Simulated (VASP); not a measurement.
# Al2Pd (Fm-3m) in VASP: further runs

Runs on Al2Pd. Level: LDA. Tasks: single point.

All numbers are computed with VASP 6.6.1; they aren't measurements. Logs are shortened: lines on timing, memory, paths and dates and some standing lists are left out, and cuts for length are marked.

## Step 1: The cell of the first run

The structure is cubic, space group Fm-3m (No. 225). Conventional cell: a = 5.779 Å, b = 5.779 Å, c = 5.779 Å, α = 90.00°, β = 90.00°, γ = 90.00°. Pd (site symmetry m-3m) has 8 Al at 2.50 Å within 3.3 Å. Within 3.3 Å of Al (site symmetry -43m) lie 4 Pd at 2.50 Å and 6 Al at 2.89 Å.

## Step 2: Single point, LDA (volume scaled by 0.94)

Input file INCAR:

```
SYSTEM = Al2Pd
ALGO = Normal
EDIFF = 1E-6
ENCUT = 500
GGA = CA
GGA_COMPAT = .FALSE.
ISIF = 2
ISMEAR = -1
LASPH = .TRUE.
LCHARG = .TRUE.
LELF = .TRUE.
LREAL = .FALSE.
LVHAR = .TRUE.
LWAVE = .FALSE.
NBANDS = 15
NELM = 120
PREC = Accurate
SIGMA = 0.05
```

Input file KPOINTS:

```
k-points
0
G
  8 8 8
  0 0 0
```

Input file POSCAR:

```
Al2Pd
1.0
    0.0000000000      2.8893240693      2.8893240693
    2.8893240693      0.0000000000      2.8893240693
    2.8893240693      2.8893240693      0.0000000000
Pd Al
1 2
Direct
    0.0000000000      0.0000000000      0.0000000000
    0.7500000000      0.7500000000      0.7500000000
    0.2500000000      0.2500000000      0.2500000000
```

Potentials or basis: VASP PAW LDA potentials, release 64 (Pd, Al).

Started as:

```bash
cat potpaw_LDA.64/Pd/POTCAR potpaw_LDA.64/Al/POTCAR > POTCAR
mpirun -np 1 vasp_std > vasp.out
```

OUTCAR:

```text
SYSTEM = Al2Pd
   EDIFF = 1E-6
   ENCUT = 500
   GGA = CA
   ISIF = 2
   ISMEAR = -1
   LASPH = .TRUE.
   LREAL = .FALSE.
   NELM = 120
   PREC = Accurate

 ion  position               nearest neighbor table
   1  0.000  0.000  0.000-   2 2.50   3 2.50   2 2.50   2 2.50   3 2.50   2 2.50   3 2.50   3 2.50

   2  0.750  0.750  0.750-   1 2.50   1 2.50   1 2.50   1 2.50   3 2.89   3 2.89   3 2.89   3 2.89
                             3 2.89   3 2.89
   3  0.250  0.250  0.250-   1 2.50   1 2.50   1 2.50   1 2.50   2 2.89   2 2.89   2 2.89   2 2.89
                             2 2.89   2 2.89

  LATTYP: Found a face centered cubic cell.
 ALAT       =     5.7786481386

  Lattice vectors:

 A1 = (   0.0000000000,   2.8893240693,   2.8893240693)
 A2 = (   2.8893240693,   0.0000000000,   2.8893240693)
 A3 = (   2.8893240693,   2.8893240693,   0.0000000000)

Analysis of symmetry for initial positions (statically):
=====================================================================
 Subroutine PRICEL returns:
 Original cell was already a primitive cell.

 Routine SETGRP: Setting up the symmetry group for a
 face centered cubic supercell.

 Subroutine GETGRP returns: Found 48 space group operations
[... 9 lines left out ...]

 Routine SETGRP: Setting up the symmetry group for a
 face centered cubic supercell.

 Subroutine GETGRP returns: Found 48 space group operations
[... 11 lines left out ...]
                                     Primitive cell

  volume of cell :      48.2413

  direct lattice vectors                    reciprocal lattice vectors
     0.000000000  2.889324069  2.889324069    -0.173050855  0.173050855  0.173050855
     2.889324069  0.000000000  2.889324069     0.173050855 -0.173050855  0.173050855
     2.889324069  2.889324069  0.000000000     0.173050855  0.173050855 -0.173050855

  length of vectors
     4.086121285  4.086121285  4.086121285     0.299732873  0.299732873  0.299732873

  position of ions in fractional coordinates (direct lattice)
     0.000000000  0.000000000  0.000000000
     0.750000000  0.750000000  0.750000000
     0.250000000  0.250000000  0.250000000

  ion indices of the primitive-cell ions
   primitive index   ion index
                 1           1
                 2           2
                 3           3

----------------------------------------------------------------------------------------

 KPOINTS: k-points

Automatic generation of k-mesh.
 Grid dimensions read from file:
 generate k-points for:    8    8    8

 Generating k-lattice:

  Cartesian coordinates                     Fractional coordinates (reciprocal lattice)
    -0.021631357  0.021631357  0.021631357     0.125000000  0.000000000  0.000000000
     0.021631357 -0.021631357  0.021631357     0.000000000  0.125000000  0.000000000
     0.021631357  0.021631357 -0.021631357     0.000000000  0.000000000  0.125000000

  Length of vectors
     0.037466609  0.037466609  0.037466609

  Shift w.r.t. Gamma in fractional coordinates (k-lattice)
     0.000000000  0.000000000  0.000000000

 Subroutine IBZKPT returns following result:
 ===========================================

 Found     29 irreducible k-points:

 Following reciprocal coordinates:
            Coordinates               Weight
  0.000000  0.000000  0.000000      1.000000
  0.125000  0.000000  0.000000      8.000000
  0.250000  0.000000  0.000000      8.000000
  0.375000  0.000000  0.000000      8.000000
  0.500000  0.000000  0.000000      4.000000
  0.125000  0.125000  0.000000      6.000000
[... 16 lines left out ...]
  0.500000  0.250000  0.125000     48.000000
 -0.375000  0.250000  0.125000     24.000000
 [... further k-points ...]
   k-points           NKPTS =     29   k-points in BZ     NKDIM =     29   number of bands    NBANDS=     15
   number of dos      NEDOS =    301   number of ions     NIONS =      3
   total plane-waves  NPLWV =  27000
   dimension x,y,z NGX =    30 NGY =   30 NGZ =   30
   dimension x,y,z NGXF=    60 NGYF=   60 NGZF=   60
   ions per type =               1   2
   NGX,Y,Z   is equivalent  to a cutoff of  12.21, 12.21, 12.21 a.u.
   NGXF,Y,Z  is equivalent  to a cutoff of  24.41, 24.41, 24.41 a.u.
 SYSTEM =  Al2Pd
   PREC   = accura    normal or accurate (medium, high low for compatibility)
   ISTART =      0    job   : 0-new  1-cont  2-samecut
   ICHARG =      2    charge: 1-file 2-atom 10-const
   ISPIN  =      1    spin polarized calculation?
   LNONCOLLINEAR =      F non collinear calculations
   LSORBIT =      F    spin-orbit coupling
   LASPH  =      T    aspherical Exc in radial PAW
   ENCUT  =  500.0 eV  36.75 Ry    6.06 a.u.   7.45  7.45  7.45*2*pi/ulx,y,z
   NELM   =    120;   NELMIN=  2; NELMDL= -5     # of ELM steps
   EDIFF  = 0.1E-05   stopping-criterion for ELM
   LREAL  =      F    real-space projection
[... 7 lines left out ...]
   TEBEG  =    0.0;   TEEND  =   0.0 temperature during run
   PSTRESS=    0.0 pullay stress
   NELECT =      16.0000    total number of electrons
   NUPDOWN=      -1.0000    fix difference up-down
   EMIN   =  10.00;   EMAX   =-10.00  energy-range for DOS
   EFERMI =   0.00;   METHOD = LEGACY
   ISMEAR =    -1;   SIGMA  =   0.05  broadening in eV -4-tet -1-fermi 0-gaus
   EFERMI_NEDOS =   21; number of points for ismear=-14 and -15
   IALGO  =     38    algorithm
   IMIX   =      4    mixing-type and parameters
     AMIX     =   0.40;   BMIX     =  1.00
     AMIX_MAG =   1.60;   BMIX_MAG =  1.00
  volume/ion in A,a.u.               =      16.08       108.52
  Fermi-wavevector in a.u.,A,eV,Ry     =   1.133205  2.141447 17.471977  1.284154
  Thomas-Fermi vector in A             =   2.269908
   LORBIT       =      0    0 simple, 1 ext, 2 COOP (PROOUT), +10 PAW based schemes
   GGA     = CA    functional components
   LHFCALC =     F    Hartree Fock is set to
   AEXX    =    0.0000 exact exchange contribution
   IVDW    =     0    specifies the selected vdW correction
   LEPSILON=     F    determine dielectric tensor
   LRPA    =     F    only Hartree local field effects (RPA)
 non-spin polarized calculation
  energy-cutoff  :      500.00
  volume of cell :       48.24
 maximum number of plane-waves:      1243
 NGX is ok and might be reduce to    30
   NGX = 15   NGY = 15   NGZ = 15

 number of electron      16.0000004 magnetization

 Free energy of the ion-electron system (eV)
  ---------------------------------------------------
  ext. energy  EPLUGINS =         0.00000000
  ---------------------------------------------------
  free energy    TOTEN  =       -16.80383595 eV

  energy without entropy =      -16.79222195  energy(sigma->0) =      -16.79802895

 E-fermi :   8.2083     XC(G=0): -11.0975

 val. band max:        8.1080781590   @ k =   0.3750   0.2500   0.0000
 cond. band min:       8.2185643139   @ k =   0.2500   0.1250   0.0000
 fundamental gap:      0.1104861549
 Fermi energy:         8.2082528799

 k-point     1 :       0.0000    0.0000    0.0000
  band No.  band energies     occupation
      1      -1.7698      2.00000
      2       3.0299      2.00000
      3       3.0299      2.00000
      4       3.0299      2.00000
      5       4.2139      2.00000
      6       4.2139      2.00000
      7      11.7450      0.00000
      8      12.2700      0.00000
      9      12.2700      0.00000
     10      12.2700      0.00000
     11      13.0326      0.00000
     12      13.0326      0.00000
     13      13.0326      0.00000
     14      14.9322      0.00000
     15      14.9322      0.00000

 k-point     2 :       0.1250    0.0000    0.0000
  band No.  band energies     occupation
      1      -1.5528      2.00000
      2       2.9238      2.00000
      3       3.0927      2.00000
      4       3.0927      2.00000
      5       4.1956      2.00000
      6       4.1956      2.00000
      7       9.8916      0.00000
      8      11.5156      0.00000
      9      11.5156      0.00000
     10      12.0247      0.00000
     11      13.9082      0.00000
     12      13.9082      0.00000
     13      14.3016      0.00000
     14      14.3016      0.00000
     15      14.4382      0.00000

 k-point     3 :       0.2500    0.0000    0.0000
  band No.  band energies     occupation
      1      -0.9252      2.00000
      2       2.6616      2.00000
      3       3.2230      2.00000
      4       3.2230      2.00000
      5       4.2000      2.00000
      6       4.2000      2.00000
      7       7.4057      2.00000
      8      10.5502      0.00000
      9      10.5502      0.00000
     10      12.3316      0.00000
     11      13.3889      0.00000
     12      13.3889      0.00000
     13      14.0375      0.00000
     14      15.4915      0.00000
     15      15.4915      0.00000

 k-point     4 :       0.3750    0.0000    0.0000
  band No.  band energies     occupation
      1       0.0026      2.00000
      2       2.3091      2.00000
      3       3.3003      2.00000
      4       3.3003      2.00000
      5       4.3072      2.00000
      6       4.3072      2.00000
      7       5.4466      2.00000
      8       9.7487      0.00000
      9       9.7487      0.00000
     10      12.3039      0.00000
     11      12.9451      0.00000
     12      12.9451      0.00000
     13      14.0151      0.00000
     14      17.1907      0.00000
     15      17.1907      0.00000
[... 307 lines left out ...]
 k-point    22 :       0.3750    0.2500    0.1250
  band No.  band energies     occupation
      1      -0.3700      2.00000
      2       2.4925      2.00000
      3       3.2916      2.00000
      4       3.4487      2.00000
      5       3.9345      2.00000
      6       4.4103      2.00000
      7       7.3087      2.00000
      8       7.8153      1.99923
      9       9.6572      0.00000
     10      12.0634      0.00000
     11      12.7433      0.00000
     12      14.1996      0.00000
     13      15.1408      0.00000
     14      16.6152      0.00000
     15      17.0457      0.00000

 k-point    23 :       0.5000    0.2500    0.1250
  band No.  band energies     occupation
      1       0.5430      2.00000
      2       2.2802      2.00000
      3       3.2138      2.00000
      4       3.5924      2.00000
      5       4.1084      2.00000
      6       4.4347      2.00000
      7       5.5708      2.00000
      8       7.2795      2.00000
      9       8.7069      0.00009
     10      12.0661      0.00000
     11      13.1596      0.00000
     12      14.6066      0.00000
     13      15.6585      0.00000
     14      16.6073      0.00000
     15      18.1324      0.00000

 k-point    24 :      -0.3750    0.2500    0.1250
  band No.  band energies     occupation
      1       1.2242      2.00000
      2       2.0550      2.00000
      3       3.1590      2.00000
      4       3.6131      2.00000
      5       4.1838      2.00000
      6       4.5561      2.00000
      7       4.6614      2.00000
      8       7.2480      2.00000
      9       8.2278      0.80718
     10      11.9484      0.00000
     11      13.1693      0.00000
     12      15.6118      0.00000
     13      15.8414      0.00000
     14      16.7691      0.00000
     15      17.2272      0.00000

 [... further k-points ...]

------------------------ aborting loop because EDIFF is reached ----------------------------------------

  FORCE on cell =-STRESS in cart. coord.  units (eV):
  Direction    XX          YY          ZZ          XY          YZ          ZX
  --------------------------------------------------------------------------------------
  -------------------------------------------------------------------------------------
  Total        1.3729177      1.3729177      1.3729177      0.0000000     -0.0000000      0.0000000
  in kB       45.5970058     45.5970058     45.5970058      0.0000000     -0.0000000      0.0000000
  external PRESSURE =      45.5970058 kB  Pullay stress =       0.0000000 kB

 VOLUME and BASIS-vectors are now :
 -----------------------------------------------------------------------------
  energy-cutoff  :      500.00
  volume of cell :       48.24
      direct lattice vectors                 reciprocal lattice vectors
     0.000000000  2.889324069  2.889324069    -0.173050855  0.173050855  0.173050855
     2.889324069  0.000000000  2.889324069     0.173050855 -0.173050855  0.173050855
     2.889324069  2.889324069  0.000000000     0.173050855  0.173050855 -0.173050855

 POSITION                                       TOTAL-FORCE (eV/Angst)
 -----------------------------------------------------------------------------------
      0.00000      0.00000      0.00000         0.000000      0.000000      0.000000
      4.33399      4.33399      4.33399        -0.000000     -0.000000     -0.000000
      1.44466      1.44466      1.44466         0.000000      0.000000      0.000000
 -----------------------------------------------------------------------------------
    total drift:                                0.000000     -0.000000     -0.000000

  FREE ENERGIE OF THE ION-ELECTRON SYSTEM (eV)
  ---------------------------------------------------
  free  energy   TOTEN  =       -16.8038359544 eV

  energy  without entropy=      -16.7922219456  energy(sigma->0) =      -16.79802895
```

It took 8.5 s on 1 thread of Intel Xeon 6975P-C (Granite Rapids), shared host; peak memory 0.15 GiB.

Results:

| Property | Result |
| --- | --- |
| Free energy | -16.8038 eV |
| Pressure | 4.6 GPa |
| Band gap on the k mesh | zero (band 8 reaches 12.27 eV, above the bottom of band 9 at 6.66 eV) |

Caveat: the cell differs from its parent crystal (volume scaled by 0.94).

## Step 3: Single point, LDA (volume scaled by 0.96)

Input file INCAR:

```
SYSTEM = Al2Pd
PREC = Accurate
ENCUT = 500
EDIFF = 1E-6
ISMEAR = -1
SIGMA = 0.05
LREAL = .FALSE.
LASPH = .TRUE.
NELM = 120
ALGO = Normal
ISIF = 2
LWAVE = .FALSE.
LCHARG = .TRUE.
LELF = .TRUE.
LVHAR = .TRUE.
NBANDS = 15
GGA_COMPAT = .FALSE.
```

Input file KPOINTS:

```
regular mesh
0
G
  8 8 8
  0 0 0
```

Input file POSCAR:

```
Al2Pd
1.0
    0.0000000000      2.9096720923      2.9096720923
    2.9096720923      0.0000000000      2.9096720923
    2.9096720923      2.9096720923      0.0000000000
Pd Al
1 2
Direct
    0.0000000000      0.0000000000      0.0000000000
    0.7500000000      0.7500000000      0.7500000000
    0.2500000000      0.2500000000      0.2500000000
```

Potentials or basis: VASP PAW LDA potentials, release 64 (Pd, Al).

Started as:

```bash
cat potpaw_LDA.64/Pd/POTCAR potpaw_LDA.64/Al/POTCAR > POTCAR
mpirun -np 1 vasp_std > vasp.out
```

Wall time 8.6 s (1 thread of Intel Xeon 6975P-C (Granite Rapids), shared host); peak memory 0.15 GiB.

It converged, with:

* Free energy: -16.8235 eV
* Pressure: 1.6 GPa
* Band gap on the k mesh: zero (band 8 reaches 12.00 eV, above the bottom of band 9 at 6.44 eV)

Levels at points of the mesh, in eV from the Fermi level:
| k point | band 6 | band 7 | band 8 | band 9 | band 10 | band 11 |
| --- | --- | --- | --- | --- | --- | --- |
| (0.00, 0.00, 0.00) | -3.90 | 3.36 | 4.05 | 4.05 | 4.05 | 4.72 |
| (0.50, 0.00, 0.00) | -3.73 | -3.51 | 1.21 | 1.21 | 3.96 | 4.53 |
| (0.50, 0.50, 0.00) | -3.50 | -2.91 | -1.51 | -1.51 | 2.36 | 3.18 |

Caveat: the cell differs from its parent crystal (volume scaled by 0.96).

## Step 4: Single point, LDA (volume scaled by 0.98)

Input file INCAR:

```
SYSTEM = Al2Pd
PREC     = Accurate       ! precision mode
ENCUT    = 500            ! plane-wave cutoff, eV
EDIFF    = 1E-6           ! SCF threshold, eV
ISMEAR   = -1             ! smearing method
SIGMA    = 0.05           ! smearing width, eV
LREAL    = .FALSE.        ! projectors in reciprocal space
LASPH    = .TRUE.         ! aspherical terms in the spheres
NELM     = 120            ! most SCF steps
ALGO     = Normal         ! electronic algorithm
ISIF     = 2              ! what is computed and relaxed
LWAVE    = .FALSE.        ! write WAVECAR
LCHARG   = .FALSE.        ! write CHGCAR
NBANDS   = 15             ! bands
GGA_COMPAT= .FALSE.
```

Input file KPOINTS:

```
Automatic mesh
0
G
  8 8 8
  0 0 0
```

Input file POSCAR:

```
Al2Pd
1.0
    0.0000000000      2.9297394305      2.9297394305
    2.9297394305      0.0000000000      2.9297394305
    2.9297394305      2.9297394305      0.0000000000
Pd Al
1 2
Direct
    0.0000000000      0.0000000000      0.0000000000
    0.7500000000      0.7500000000      0.7500000000
    0.2500000000      0.2500000000      0.2500000000
```

Started as:

```bash
cat potpaw_LDA.64/Pd/POTCAR potpaw_LDA.64/Al/POTCAR > POTCAR
mpirun -np 1 vasp_std > vasp.out
```

Wall time 8.7 s (1 thread of Intel Xeon 6975P-C (Granite Rapids), shared host); peak memory 0.15 GiB.

It converged, with:

| Quantity | Value |
| --- | --- |
| Free energy | -16.8254 eV |
| Pressure | -1.0 GPa |
| Band gap on the k mesh | zero (band 8 reaches 11.74 eV, above the bottom of band 9 at 6.23 eV) |

Levels at points of the mesh, in eV from the Fermi level:
```csv
k point,band 4,band 5,band 6,band 7,band 8,band 9,band 10,band 11,band 12,band 13
"(0.00, 0.00, 0.00)",-4.95,-3.81,-3.81,3.19,4.04,4.04,4.04,4.63,4.63,4.63
"(0.50, 0.00, 0.00)",-4.68,-3.65,-3.65,-3.45,1.21,1.21,3.91,4.46,4.46,5.51
"(0.50, 0.50, 0.00)",-3.92,-3.92,-3.43,-2.86,-1.47,-1.47,2.24,3.17,8.38,10.70
```

Caveat: the cell differs from its parent crystal (volume scaled by 0.98).

## Step 5: Single point, LDA

This run uses another cell than the first one, of 17.11 Å³/atom, 1.064 times its volume.

Input file INCAR:

```
ALGO = Normal
EDIFF = 1E-6
ENCUT = 500
GGA = CA
GGA_COMPAT = F
ISIF = 2
ISMEAR = -1
LASPH = T
LCHARG = F
LREAL = F
LWAVE = F
NBANDS = 15
NELM = 120
PREC = Accurate
SIGMA = 0.05
```

Input file KPOINTS:

```
k-points
0
Gamma
  8 8 8
```

Input file POSCAR:

```
Al2Pd
1.0
    0.0000000000      2.9495355677      2.9495355677
    2.9495355677      0.0000000000      2.9495355677
    2.9495355677      2.9495355677      0.0000000000
Pd Al
1 2
Direct
    0.0000000000      0.0000000000      0.0000000000
    0.7500000000      0.7500000000      0.7500000000
    0.2500000000      0.2500000000      0.2500000000
```

Started as:

```bash
cat potpaw_LDA.64/Pd/POTCAR potpaw_LDA.64/Al/POTCAR > POTCAR
mpirun -np 1 vasp_std > vasp.out
```

Wall time 8.4 s (1 thread of Intel Xeon 6975P-C (Granite Rapids), shared host); peak memory 0.15 GiB.

The run converged. Its results:

* Free energy: -16.8113 eV
* Pressure: -3.4 GPa
* Band gap on the k mesh: zero (band 8 reaches 11.49 eV, above the bottom of band 9 at 6.03 eV)

Levels at points of the mesh, in eV from the Fermi level:
```tsv
k point	band 4	band 5	band 6	band 7	band 8	band 9	band 10	band 11	band 12	band 13
(0.00, 0.00, 0.00)	-4.85	-3.72	-3.72	3.03	4.02	4.02	4.02	4.53	4.53	4.53
(0.50, 0.00, 0.00)	-4.57	-3.57	-3.57	-3.39	1.21	1.21	3.86	4.40	4.40	5.33
(0.50, 0.50, 0.00)	-3.84	-3.84	-3.35	-2.81	-1.44	-1.44	2.13	3.15	8.37	10.51
```

(Part 1 of 2 ends here.)
